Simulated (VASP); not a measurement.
# ZrO2 under pressure and tension, part 2 of 3

Aim: follow ZrO2 from a squeezed to a stretched cell. The starting structure is a measured crystal structure from the Crystallography Open Database. All runs use LDA. The equilibrium cell comes from relaxations that aren't shown. At each volume, shape and positions are relaxed as far as symmetry leaves them free.

VASP 6.6.1.

Results so far: the equilibrium volume 0.0 GPa; 0.96 of the equilibrium volume 9.4 GPa; 1.04 of the equilibrium volume -7.2 GPa.

## (5) Relaxation at 0.92 of the equilibrium volume

Level of this step: LDA; plane waves and PAW (Zr_sv, O) (VASP).

The input, INCAR:

```
SYSTEM = ZrO2
PREC = Accurate
ENCUT = 560
EDIFF = 1E-07
NELM = 100
ISMEAR = 0
SIGMA = 0.03
LREAL = .FALSE.
ALGO = Normal
GGA = CA
NBANDS = 30
LASPH = .TRUE.
LORBIT = 11
LWAVE = .FALSE.
LCHARG = .FALSE.
KPAR = 8
IBRION = 2
NSW = 50
ISIF = 4
EDIFFG = -0.003
```

The input, POSCAR:

```
ZrO2
1.0
    3.4632852858      0.0000000000      0.0000000000
    0.0000000000      3.4632852858      0.0000000000
    0.0000000000      0.0000000000      4.9713232005
Zr O
2 4
Direct
    0.0000000000      0.0000000000      0.0000000000
    0.5000000000      0.5000000000      0.5000000000
    0.0000000000      0.5000000000      0.2081513958
    0.0000000000      0.5000000000      0.7081513958
    0.5000000000      0.0000000000      0.2918486042
    0.5000000000      0.0000000000      0.7918486042
```

The input, KPOINTS:

```
Automatic mesh
0
Gamma
6 6 4
0 0 0
```

Potentials, in the order of the species: Zr_sv and O (LDA family, release 64).

The run is started by

```sh
> mpirun -np 8 vasp_std
```

Output:

```text
[... set-up lines as in an earlier step ...]
 entering main loop
       N       E                     dE             d eps       ncg     rms          rms(c)
DAV:   1     0.466873141117E+03    0.46687E+03   -0.29295E+04  1800   0.177E+03
DAV:   2    -0.430915320387E+02   -0.50996E+03   -0.49106E+03  2334   0.460E+02
DAV:   3    -0.725320888735E+02   -0.29441E+02   -0.29278E+02  2666   0.107E+02
DAV:   4    -0.740337742766E+02   -0.15017E+01   -0.15001E+01  2592   0.191E+01
[...]
DAV:  12    -0.624147048785E+02    0.33585E-04   -0.15266E-04  2292   0.903E-02    0.192E-02
DAV:  13    -0.624147053820E+02   -0.50350E-06   -0.17947E-05  2370   0.276E-02    0.910E-03
DAV:  14    -0.624147053048E+02    0.77132E-07   -0.64750E-07  2086   0.590E-03
   1 F= -.62414705E+02 E0= -.62414705E+02  d E =-.624147E+02
[... from here on, the cycles between the ionic steps are left out ...]
   2 F= -.62445355E+02 E0= -.62445355E+02  d E =-.306495E-01
   3 F= -.62473209E+02 E0= -.62473209E+02  d E =-.585034E-01
   4 F= -.62489246E+02 E0= -.62489246E+02  d E =-.160376E-01
   5 F= -.62490899E+02 E0= -.62490899E+02  d E =-.176906E-01
   6 F= -.62490896E+02 E0= -.62490896E+02  d E =-.176871E-01
   7 F= -.62490902E+02 E0= -.62490902E+02  d E =-.590356E-05
   8 F= -.62490910E+02 E0= -.62490910E+02  d E =-.142702E-04
   9 F= -.62490914E+02 E0= -.62490914E+02  d E =-.423828E-05
  10 F= -.62490925E+02 E0= -.62490925E+02  d E =-.149626E-04
  11 F= -.62490938E+02 E0= -.62490938E+02  d E =-.276681E-04
[...]
reached required accuracy - stopping structural energy minimisation
```

The job ended after 24 s (8 MPI ranks of Intel Xeon 6975P-C (Granite Rapids), shared host; peak memory 1.6 GiB; 2.8 min of CPU time).

From OUTCAR (step 5):

```text
  Total        8.0138903      8.0138903      7.9934288      0.0000000      0.0000000      0.0000000
  in kB      215.3304468    215.3304468    214.7806545      0.0000000      0.0000000      0.0000000
  external PRESSURE =     215.1471827 kB  Pullay stress =       0.0000000 kB

 POSITION                                       TOTAL-FORCE (eV/Angst)
 -----------------------------------------------------------------------------------
      3.47720      0.00000      4.93162         0.000000      0.000000      0.000000
      1.73860      1.73860      2.46581        -0.000000      0.000000      0.000000
      3.47720      1.73860      1.13802         0.000000      0.000000      0.002227
      0.00000      1.73860      3.60382         0.000000      0.000000      0.002227
      1.73860      3.47720      1.32779        -0.000000     -0.000000     -0.002227
      1.73860      3.47720      3.79360        -0.000000      0.000000     -0.002227
 -----------------------------------------------------------------------------------
    total drift:                                0.000000      0.000000      0.000000

  FREE ENERGIE OF THE ION-ELECTRON SYSTEM (eV)
  ---------------------------------------------------
  free  energy   TOTEN  =       -62.4909377189 eV

  energy  without entropy=      -62.4909377189  energy(sigma->0) =      -62.49093772

[... 2 parts as in an earlier step ...]

[... 2 further parts left out ...]
[key lines of the parts left out:]
E-fermi :   8.0894
```

0.92 of the equilibrium volume: 9.938 Å³ an atom and a pressure of 21.51 GPa, and 3.701 eV of gap on the mesh. Further runs on this cell, not shown, give the modes B2u 745.1, Eg (3) 682.0, Eg (1) 173.1 cm⁻¹.

## (6) Relaxation at 0.98 of the equilibrium volume

INCAR is that of step 5.

POSCAR, as its differences from that of step 5:

```diff
@@ -2,5 +2,5 @@
 1.0
-    3.4632852858      0.0000000000      0.0000000000
-    0.0000000000      3.4632852858      0.0000000000
-    0.0000000000      0.0000000000      4.9713232005
+    3.5369942233      0.0000000000      0.0000000000
+    0.0000000000      3.5369942233      0.0000000000
+    0.0000000000      0.0000000000      5.0771276379
 Zr O
```

KPOINTS is that of step 5.

The run is started by

```sh
> mpirun -np 8 vasp_std
```

Output:

```text
[... set-up lines as in an earlier step ...]
 entering main loop
       N       E                     dE             d eps       ncg     rms          rms(c)
DAV:   1     0.455267547584E+03    0.45527E+03   -0.29011E+04  1800   0.174E+03
DAV:   2    -0.442291678861E+02   -0.49950E+03   -0.48025E+03  2364   0.452E+02
DAV:   3    -0.731628023838E+02   -0.28934E+02   -0.28785E+02  2634   0.105E+02
DAV:   4    -0.746186668963E+02   -0.14559E+01   -0.14543E+01  2656   0.189E+01
[...]
DAV:  12    -0.627974856425E+02    0.88303E-04   -0.36974E-04  2084   0.133E-01    0.170E-02
DAV:  13    -0.627974872469E+02   -0.16044E-05   -0.28303E-05  2532   0.351E-02    0.839E-03
DAV:  14    -0.627974872691E+02   -0.22264E-07   -0.33045E-07  1916   0.367E-03
   1 F= -.62797487E+02 E0= -.62797487E+02  d E =-.627975E+02
[... from here on, the cycles between the ionic steps are left out ...]
   2 F= -.62799100E+02 E0= -.62799100E+02  d E =-.161230E-02
   3 F= -.62801303E+02 E0= -.62801303E+02  d E =-.381583E-02
   4 F= -.62802082E+02 E0= -.62802082E+02  d E =-.779079E-03
   5 F= -.62802091E+02 E0= -.62802091E+02  d E =-.788388E-03
   6 F= -.62802115E+02 E0= -.62802115E+02  d E =-.236181E-04
   7 F= -.62802126E+02 E0= -.62802126E+02  d E =-.344521E-04
[...]
reached required accuracy - stopping structural energy minimisation
```

It took 16 s on 8 MPI ranks; peak memory 1.6 GiB.

OUTCAR, selected parts (step 6):

```text
  Total        1.7555111      1.7555111      1.7458850      0.0000000      0.0000000      0.0000000
  in kB       44.2820150     44.2820150     44.0392017      0.0000000      0.0000000      0.0000000
  external PRESSURE =      44.2010772 kB  Pullay stress =       0.0000000 kB

 POSITION                                       TOTAL-FORCE (eV/Angst)
 -----------------------------------------------------------------------------------
      0.00000      3.54120      0.00000         0.000000      0.000000      0.000000
      1.77060      1.77060      2.53253         0.000000     -0.000000      0.000000
      0.00000      1.77060      1.07910        -0.000000     -0.000000     -0.000038
      0.00000      1.77060      3.61163        -0.000000     -0.000000     -0.000038
      1.77060      0.00000      1.45344         0.000000      0.000000      0.000038
      1.77060      0.00000      3.98597         0.000000     -0.000000      0.000038
 -----------------------------------------------------------------------------------
    total drift:                                0.000000      0.000000     -0.000000

  FREE ENERGIE OF THE ION-ELECTRON SYSTEM (eV)
  ---------------------------------------------------
  free  energy   TOTEN  =       -62.8021259367 eV

  energy  without entropy=      -62.8021259367  energy(sigma->0) =      -62.80212594

[... 2 parts as in an earlier step ...]

[... 2 further parts left out ...]
[key lines of the parts left out:]
E-fermi :   7.0096
```

0.98 of the equilibrium volume: 10.586 Å³ an atom and a pressure of 4.42 GPa, and 3.903 eV of gap on the mesh. Further runs on this cell, not shown, give the modes B2u 681.7, Eg (3) 659.0, Eg (1) 152.3 cm⁻¹.

## (7) Relaxation at 1.02 of the equilibrium volume

INCAR is that of step 6.

POSCAR, as its differences from that of step 6:

```diff
@@ -2,5 +2,5 @@
 1.0
-    3.5369942233      0.0000000000      0.0000000000
-    0.0000000000      3.5369942233      0.0000000000
-    0.0000000000      0.0000000000      5.0771276379
+    3.5844763217      0.0000000000      0.0000000000
+    0.0000000000      3.5844763217      0.0000000000
+    0.0000000000      0.0000000000      5.1452851351
 Zr O
```

KPOINTS is that of step 6.

The run is started by

```sh
> mpirun -np 8 vasp_std
```

Output:

```text
[... set-up lines as in an earlier step ...]
 entering main loop
       N       E                     dE             d eps       ncg     rms          rms(c)
DAV:   1     0.459206897428E+03    0.45921E+03   -0.28982E+04  1800   0.175E+03
DAV:   2    -0.444361429927E+02   -0.50364E+03   -0.48817E+03  2336   0.453E+02
DAV:   3    -0.733443855069E+02   -0.28908E+02   -0.28771E+02  2642   0.105E+02
DAV:   4    -0.747820709934E+02   -0.14377E+01   -0.14361E+01  2624   0.187E+01
[...]
DAV:  12    -0.628047881977E+02    0.13140E-03   -0.55362E-04  2082   0.155E-01    0.167E-02
DAV:  13    -0.628047904568E+02   -0.22591E-05   -0.31175E-05  2404   0.375E-02    0.808E-03
DAV:  14    -0.628047905191E+02   -0.62348E-07   -0.54413E-07  2028   0.464E-03
   1 F= -.62804791E+02 E0= -.62804791E+02  d E =-.628048E+02
[... from here on, the cycles between the ionic steps are left out ...]
   2 F= -.62806394E+02 E0= -.62806394E+02  d E =-.160312E-02
   3 F= -.62808909E+02 E0= -.62808909E+02  d E =-.411847E-02
   4 F= -.62809064E+02 E0= -.62809064E+02  d E =-.427370E-02
   5 F= -.62809603E+02 E0= -.62809603E+02  d E =-.538901E-03
   6 F= -.62809673E+02 E0= -.62809673E+02  d E =-.608741E-03
[...]
reached required accuracy - stopping structural energy minimisation
```

It took 21 s on 8 MPI ranks; peak memory 1.6 GiB.

OUTCAR, selected parts (step 7):

```text
  Total       -1.5720990     -1.5720990     -1.5954915      0.0000000      0.0000000      0.0000000
  in kB      -38.1004064    -38.1004064    -38.6673315      0.0000000      0.0000000      0.0000000
  external PRESSURE =     -38.2893814 kB  Pullay stress =       0.0000000 kB

 POSITION                                       TOTAL-FORCE (eV/Angst)
 -----------------------------------------------------------------------------------
      0.00000      0.00000      0.00000         0.000000      0.000000      0.000000
      1.78965      1.78965      2.58010         0.000000     -0.000000      0.000000
      0.00000      1.78965      1.04862         0.000000      0.000000      0.002430
      0.00000      1.78965      3.62872         0.000000      0.000000      0.002430
      1.78965      0.00000      1.53147        -0.000000      0.000000     -0.002430
      1.78965      0.00000      4.11157        -0.000000      0.000000     -0.002430
 -----------------------------------------------------------------------------------
    total drift:                                0.000000      0.000000      0.000000

  FREE ENERGIE OF THE ION-ELECTRON SYSTEM (eV)
  ---------------------------------------------------
  free  energy   TOTEN  =       -62.8096729613 eV

  energy  without entropy=      -62.8096729613  energy(sigma->0) =      -62.80967296

[... 2 parts as in an earlier step ...]

[... 2 further parts left out ...]
[key lines of the parts left out:]
E-fermi :   6.4485
```

1.02 of the equilibrium volume: 11.018 Å³ an atom and a pressure of -3.83 GPa, and 3.954 eV of gap on the mesh. Further runs on this cell, not shown, give the modes B2u 643.3, Eg (3) 638.4, Eg (1) 137.3 cm⁻¹.

## (8) Relaxation at 0.9 of the equilibrium volume

INCAR is that of step 7.

POSCAR, as its differences from that of step 7:

```diff
@@ -2,5 +2,5 @@
 1.0
-    3.5844763217      0.0000000000      0.0000000000
-    0.0000000000      3.5844763217      0.0000000000
-    0.0000000000      0.0000000000      5.1452851351
+    3.4380049299      0.0000000000      0.0000000000
+    0.0000000000      3.4380049299      0.0000000000
+    0.0000000000      0.0000000000      4.9350348761
 Zr O
```

KPOINTS is that of step 7.

The run is started by

```sh
> mpirun -np 8 vasp_std
```

Output:

```text
[... set-up lines as in an earlier step ...]
 entering main loop
       N       E                     dE             d eps       ncg     rms          rms(c)
DAV:   1     0.468914886309E+03    0.46891E+03   -0.29182E+04  1800   0.177E+03
DAV:   2    -0.434809916439E+02   -0.51240E+03   -0.49585E+03  2360   0.466E+02
DAV:   3    -0.722433690785E+02   -0.28762E+02   -0.28634E+02  2636   0.106E+02
DAV:   4    -0.737305648117E+02   -0.14872E+01   -0.14856E+01  2624   0.192E+01
[...]
DAV:  12    -0.621650750346E+02    0.22464E-04   -0.11147E-04  2390   0.772E-02    0.204E-02
DAV:  13    -0.621650751872E+02   -0.15261E-06   -0.14159E-05  2300   0.249E-02    0.799E-03
DAV:  14    -0.621650751116E+02    0.75580E-07   -0.66815E-07  2022   0.596E-03
   1 F= -.62165075E+02 E0= -.62165075E+02  d E =-.621651E+02
[... from here on, the cycles between the ionic steps are left out ...]
   2 F= -.62215580E+02 E0= -.62215580E+02  d E =-.505050E-01
   3 F= -.62252686E+02 E0= -.62252686E+02  d E =-.876105E-01
   4 F= -.62278357E+02 E0= -.62278357E+02  d E =-.256709E-01
   5 F= -.62284893E+02 E0= -.62284893E+02  d E =-.322069E-01
   6 F= -.62284883E+02 E0= -.62284883E+02  d E =-.321972E-01
   7 F= -.62284931E+02 E0= -.62284931E+02  d E =-.484729E-04
   8 F= -.62284931E+02 E0= -.62284931E+02  d E =-.486400E-04
   9 F= -.62284937E+02 E0= -.62284937E+02  d E =-.515289E-05
  10 F= -.62284951E+02 E0= -.62284951E+02  d E =-.199630E-04
  11 F= -.62284978E+02 E0= -.62284978E+02  d E =-.467760E-04
  12 F= -.62285029E+02 E0= -.62285029E+02  d E =-.972400E-04
  13 F= -.62285079E+02 E0= -.62285079E+02  d E =-.147215E-03
[...]
reached required accuracy - stopping structural energy minimisation
```

It took 25 s on 8 MPI ranks; peak memory 1.7 GiB.

OUTCAR, selected parts (step 8):

```text
  Total       10.4536128     10.4536128     10.4581384      0.0000000      0.0000000      0.0000000
  in kB      287.1268297    287.1268297    287.2511326      0.0000000      0.0000000      0.0000000
  external PRESSURE =     287.1682640 kB  Pullay stress =       0.0000000 kB

 POSITION                                       TOTAL-FORCE (eV/Angst)
 -----------------------------------------------------------------------------------
      0.00000      0.00000      0.00000         0.000000     -0.000000      0.000000
      1.72723      1.72723      2.44406         0.000000      0.000000      0.000000
      0.00000      1.72723      1.17707         0.000000     -0.000000      0.001539
      3.45447      1.72723      3.62113         0.000000     -0.000000      0.001539
      1.72723      0.00000      1.26699        -0.000000     -0.000000     -0.001539
      1.72723      0.00000      3.71105        -0.000000     -0.000000     -0.001539
 -----------------------------------------------------------------------------------
    total drift:                                0.000000      0.000000      0.000000

  FREE ENERGIE OF THE ION-ELECTRON SYSTEM (eV)
  ---------------------------------------------------
  free  energy   TOTEN  =       -62.2850787135 eV

  energy  without entropy=      -62.2850787135  energy(sigma->0) =      -62.28507871

[... 2 parts as in an earlier step ...]

[... 2 further parts left out ...]
[key lines of the parts left out:]
E-fermi :   8.5670
```

0.9 of the equilibrium volume: 9.722 Å³ an atom and a pressure of 28.72 GPa, and 3.591 eV of gap on the mesh. Further runs on this cell, not shown, give the modes B2u 768.1, Eg (3) 678.7, Eg (1) 179.4 cm⁻¹.

(Continued in part 3 of 3.)

[Lines on the potential files, build, host, timing and source positions are cut from VASP's logs without a mark.]

[Logs are printed without paths, hosts, clocks, repeated set-up lines and the standing remarks that a program may print on its own settings, such as how far it seeks lower states.]

[Hosts, paths, dates, database ids (printed as entryN), source tags and the programs' standing remarks are cut or masked in the printed files.]
